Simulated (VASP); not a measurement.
# Be4AlFe (F-43m) in VASP: single point with r2SCAN

Aim: the single point of Be4AlFe with r2SCAN.

Everything below comes from runs of VASP 6.6.1. Logs are shortened: lines on timing, memory, paths and dates and some standing lists are left out, and cuts for length are marked.

## 1. The cell of the first run

The structure is cubic, space group F-43m (No. 216). The conventional cell has a = 5.971 Å, b = 5.971 Å, c = 5.971 Å, α = 90.00°, β = 90.00°, γ = 90.00°. Be (site symmetry 3m) has 6 Be at 2.08 to 2.14 Å and 3 Fe at 2.47 Å and 3 Al at 2.48 Å within 2.8 Å. Within 3.3 Å of Al (site symmetry -43m) lie 12 Be at 2.48 Å and 4 Fe at 2.59 Å. Fe (site symmetry -43m) has 12 Be at 2.47 Å and 4 Al at 2.59 Å within 3.3 Å.

## 2. Single point, r2SCAN, collinear spin, ferromagnetic start

Contents of POSCAR:

```
Be4AlFe
1.0
    0.0000000000      2.9852790000      2.9852790000
    2.9852790000      0.0000000000      2.9852790000
    2.9852790000      2.9852790000      0.0000000000
Be Al Fe
4 1 1
Direct
    0.8769080000      0.8769080000      0.3692760000
    0.8769080000      0.3692760000      0.8769080000
    0.3692760000      0.8769080000      0.8769080000
    0.8769080000      0.8769080000      0.8769080000
    0.5000000000      0.5000000000      0.5000000000
    0.2500000000      0.2500000000      0.2500000000
```

Contents of INCAR.step1:

```
PREC = Accurate
ENCUT = 760
ISMEAR = 0
SIGMA = 0.1
LREAL = False
LASPH = True
NELM = 200
ISPIN = 2
MAGMOM = 0 0 0 0 0 2.4
LMAXMIX = 4
NBANDS = 26
GGA = PE
ALGO = Normal
EDIFF = 1E-5
LWAVE = True
LCHARG = False
GGA_COMPAT = False
```

Contents of INCAR.step2:

```
PREC = Accurate
ENCUT = 760
EDIFF = 1E-6
ISMEAR = 0
SIGMA = 0.1
LREAL = False
LASPH = True
NELM = 200
ALGO = Normal
ISIF = 2
LWAVE = False
LCHARG = False
ISPIN = 2
MAGMOM = 0 0 0 0 0 2.4
LORBIT = 11
LMAXMIX = 4
METAGGA = R2SCAN
LMIXTAU = True
NBANDS = 26
ISTART = 1
GGA_COMPAT = False
```

Contents of KPOINTS:

```
regular mesh
0
Gamma
  7 7 7
```

Potentials or basis: VASP PAW PBE potentials, release 64 (Be, Al, Fe_sv).

Started as:

```sh
cat potpaw_PBE.64/Be/POTCAR potpaw_PBE.64/Al/POTCAR potpaw_PBE.64/Fe_sv/POTCAR > POTCAR
cp INCAR.step1 INCAR
mpirun -np 1 vasp_std > vasp.out
cp INCAR.step2 INCAR
mpirun -np 1 vasp_std > vasp.out
```

OUTCAR:

```text
PREC = Accurate
   ENCUT = 760
   EDIFF = 1E-6
   ISMEAR = 0
   LREAL = False
   LASPH = True
   NELM = 200
   ISIF = 2
   ISPIN = 2
   LORBIT = 11
   METAGGA = R2SCAN
   ISTART = 1

 ion  position               nearest neighbor table
   1  0.877  0.877  0.369-   2 2.08   3 2.08   4 2.08   4 2.14   2 2.14   3 2.14   5 2.48   5 2.48
                             5 2.48
   2  0.877  0.369  0.877-   1 2.08   3 2.08   4 2.08   1 2.14   4 2.14   3 2.14   5 2.48   5 2.48
                             5 2.48
   3  0.369  0.877  0.877-   1 2.08   2 2.08   4 2.08   4 2.14   1 2.14   2 2.14   5 2.48   5 2.48
                             5 2.48
   4  0.877  0.877  0.877-   1 2.08   2 2.08   3 2.08   1 2.14   2 2.14   3 2.14   5 2.48   5 2.48
                             5 2.48
   5  0.500  0.500  0.500-   2 2.48   3 2.48   2 2.48   3 2.48   4 2.48   1 2.48   4 2.48   1 2.48
                             4 2.48   3 2.48   2 2.48   1 2.48   6 2.59   6 2.59   6 2.59   6 2.59
   6  0.250  0.250  0.250-   5 2.59   5 2.59   5 2.59   5 2.59

  LATTYP: Found a face centered cubic cell.
 ALAT       =     5.9705580000

  Lattice vectors:

 A1 = (   0.0000000000,   2.9852790000,   2.9852790000)
 A2 = (   2.9852790000,   0.0000000000,   2.9852790000)
 A3 = (   2.9852790000,   2.9852790000,   0.0000000000)

Analysis of symmetry for initial positions (statically):
=====================================================================
 Subroutine PRICEL returns:
 Original cell was already a primitive cell.

 Routine SETGRP: Setting up the symmetry group for a
 face centered cubic supercell.

 Subroutine GETGRP returns: Found 24 space group operations
 (whereof 24 operations were pure point group operations)
 out of a pool of 48 trial point group operations.

The static configuration has the point symmetry T_d .

Analysis of symmetry for dynamics (positions and initial velocities):
=====================================================================
 Subroutine PRICEL returns:
 Original cell was already a primitive cell.

 Routine SETGRP: Setting up the symmetry group for a
 face centered cubic supercell.

 Subroutine GETGRP returns: Found 24 space group operations
 (whereof 24 operations were pure point group operations)
 out of a pool of 48 trial point group operations.

The dynamic configuration has the point symmetry T_d .

Analysis of structural, dynamic, and magnetic symmetry:
=====================================================================
 Subroutine PRICEL returns:
 Original cell was already a primitive cell.

 Routine SETGRP: Setting up the symmetry group for a
[... 146 lines left out ...]
   NGX = 19   NGY = 19   NGZ = 19

 number of electron      27.0000001 magnetization       0.9321718

 Free energy of the ion-electron system (eV)
  ---------------------------------------------------
  ext. energy  EPLUGINS =         0.00000000
  ---------------------------------------------------
  free energy    TOTEN  =       -39.63016353 eV

  energy without entropy =      -39.61750606  energy(sigma->0) =      -39.62383480

 E-fermi :   8.5667     XC(G=0): -12.3754

 val. band max:        8.5587825403   @ k =   0.2857   0.0000   0.0000
 cond. band min:       8.5742123114   @ k =   0.4286   0.1429   0.0000
 fundamental gap:      0.0154297712
 Fermi energy:         8.5666655655

 spin component 1

 k-point     1 :       0.0000    0.0000    0.0000
  band No.  band energies     occupation
      1     -81.7667      1.00000
      2     -46.4932      1.00000
      3     -46.4932      1.00000
      4     -46.4932      1.00000
      5      -2.8184      1.00000
      6       5.0229      1.00000
[... 549 lines left out ...]
     24      20.7542      0.00000
     25      21.4722      0.00000
 Fermi energy:         8.5666655655

 spin component 2

 k-point     1 :       0.0000    0.0000    0.0000
  band No.  band energies     occupation
      1     -80.2663      1.00000
      2     -45.0112      1.00000
      3     -45.0112      1.00000
      4     -45.0112      1.00000
      5      -2.8672      1.00000
      6       5.2137      1.00000
[... 549 lines left out ...]
     24      20.8530      0.00000
     25      21.4765      0.00000
 [bands above 25 left out]

------------------------ aborting loop because EDIFF is reached ----------------------------------------

  FORCE on cell =-STRESS in cart. coord.  units (eV):
  Direction    XX          YY          ZZ          XY          YZ          ZX
  --------------------------------------------------------------------------------------
  -------------------------------------------------------------------------------------
  Total        0.0483093      0.0483093      0.0483093      0.0000000      0.0000000     -0.0000000
  in kB        1.4546423      1.4546423      1.4546423      0.0000000      0.0000000     -0.0000000
  external PRESSURE =       1.4546423 kB  Pullay stress =       0.0000000 kB

 VOLUME and BASIS-vectors are now :
 -----------------------------------------------------------------------------
  energy-cutoff  :      760.00
  volume of cell :       53.21
      direct lattice vectors                 reciprocal lattice vectors
     0.000000000  2.985279000  2.985279000    -0.167488533  0.167488533  0.167488533
     2.985279000  0.000000000  2.985279000     0.167488533 -0.167488533  0.167488533
     2.985279000  2.985279000  0.000000000     0.167488533  0.167488533 -0.167488533

 POSITION                                       TOTAL-FORCE (eV/Angst)
 -----------------------------------------------------------------------------------
      3.72021      3.72021      5.23563         0.039903      0.039903     -0.039903
      3.72021      5.23563      3.72021         0.039903     -0.039903      0.039903
      5.23563      3.72021      3.72021        -0.039903      0.039903      0.039903
      5.23563      5.23563      5.23563        -0.039903     -0.039903     -0.039903
      2.98528      2.98528      2.98528        -0.000000     -0.000000      0.000000
      1.49264      1.49264      1.49264         0.000000     -0.000000      0.000000
 -----------------------------------------------------------------------------------
    total drift:                                0.000000      0.000000     -0.000000

  FREE ENERGIE OF THE ION-ELECTRON SYSTEM (eV)
  ---------------------------------------------------
  free  energy   TOTEN  =       -39.6301635303 eV

  energy  without entropy=      -39.6175060637  energy(sigma->0) =      -39.62383480

 total charge

# of ion       s       p       d       tot
------------------------------------------
    1        0.442   0.819   0.000   1.262
    2        0.442   0.819   0.000   1.262
    3        0.442   0.819   0.000   1.262
    4        0.442   0.819   0.000   1.262
    5        0.361   0.453   0.000   0.814
    6        2.156   6.046   5.605  13.807
--------------------------------------------------
tot          4.287   9.777   5.605  19.670

 magnetization (x)

# of ion       s       p       d       tot
------------------------------------------
    1       -0.005  -0.011   0.000  -0.016
    2       -0.005  -0.011   0.000  -0.016
    3       -0.005  -0.011   0.000  -0.016
    4       -0.005  -0.011   0.000  -0.016
    5       -0.004  -0.009   0.000  -0.013
    6        0.004   0.009   0.979   0.992
--------------------------------------------------
tot         -0.020  -0.044   0.979   0.916
```

Run time: 9 min. Hardware: 1 thread of Intel Xeon Platinum 8259CL at 2.50GHz (Skylake/Cascade Lake), shared host; peak memory 0.35 GiB.

What came out:

```
Free energy                                           : -39.6302 eV
Pressure                                              : 0.1 GPa
Largest force                                         : 0.069 eV/Å
Net moment                                            : 0.93 μB per cell
Site moments                                          : Be -0.02; Al -0.01; Fe +0.99 μB
Valence electrons inside the program's atomic spheres : Be 1.26; Al 0.81; Fe 13.81
```

Forces in eV/Å, atoms in the order of the input:
```
Be   0.040  0.040 -0.040
Be   0.040 -0.040  0.040
Be  -0.040  0.040  0.040
Be  -0.040 -0.040 -0.040
Al   0.000  0.000  0.000
Fe   0.000  0.000  0.000
```

Levels at points of the mesh, in eV from the Fermi level:
Spin up:
```tsv
k point	band 10	band 11	band 12	band 13	band 14	band 15	band 16	band 17	band 18	band 19
(0.00, 0.00, 0.00)	-2.47	-2.47	-0.12	-0.12	-0.12	3.26	3.38	3.38	3.38	4.14
```
Spin down:
```tsv
k point	band 10	band 11	band 12	band 13	band 14	band 15	band 16	band 17
(0.00, 0.00, 0.00)	-1.53	-1.53	0.23	0.23	0.23	3.44	3.79	3.79
```

Caveat: the PAW data sets were made with another functional, which shifts forces and pressure a little.
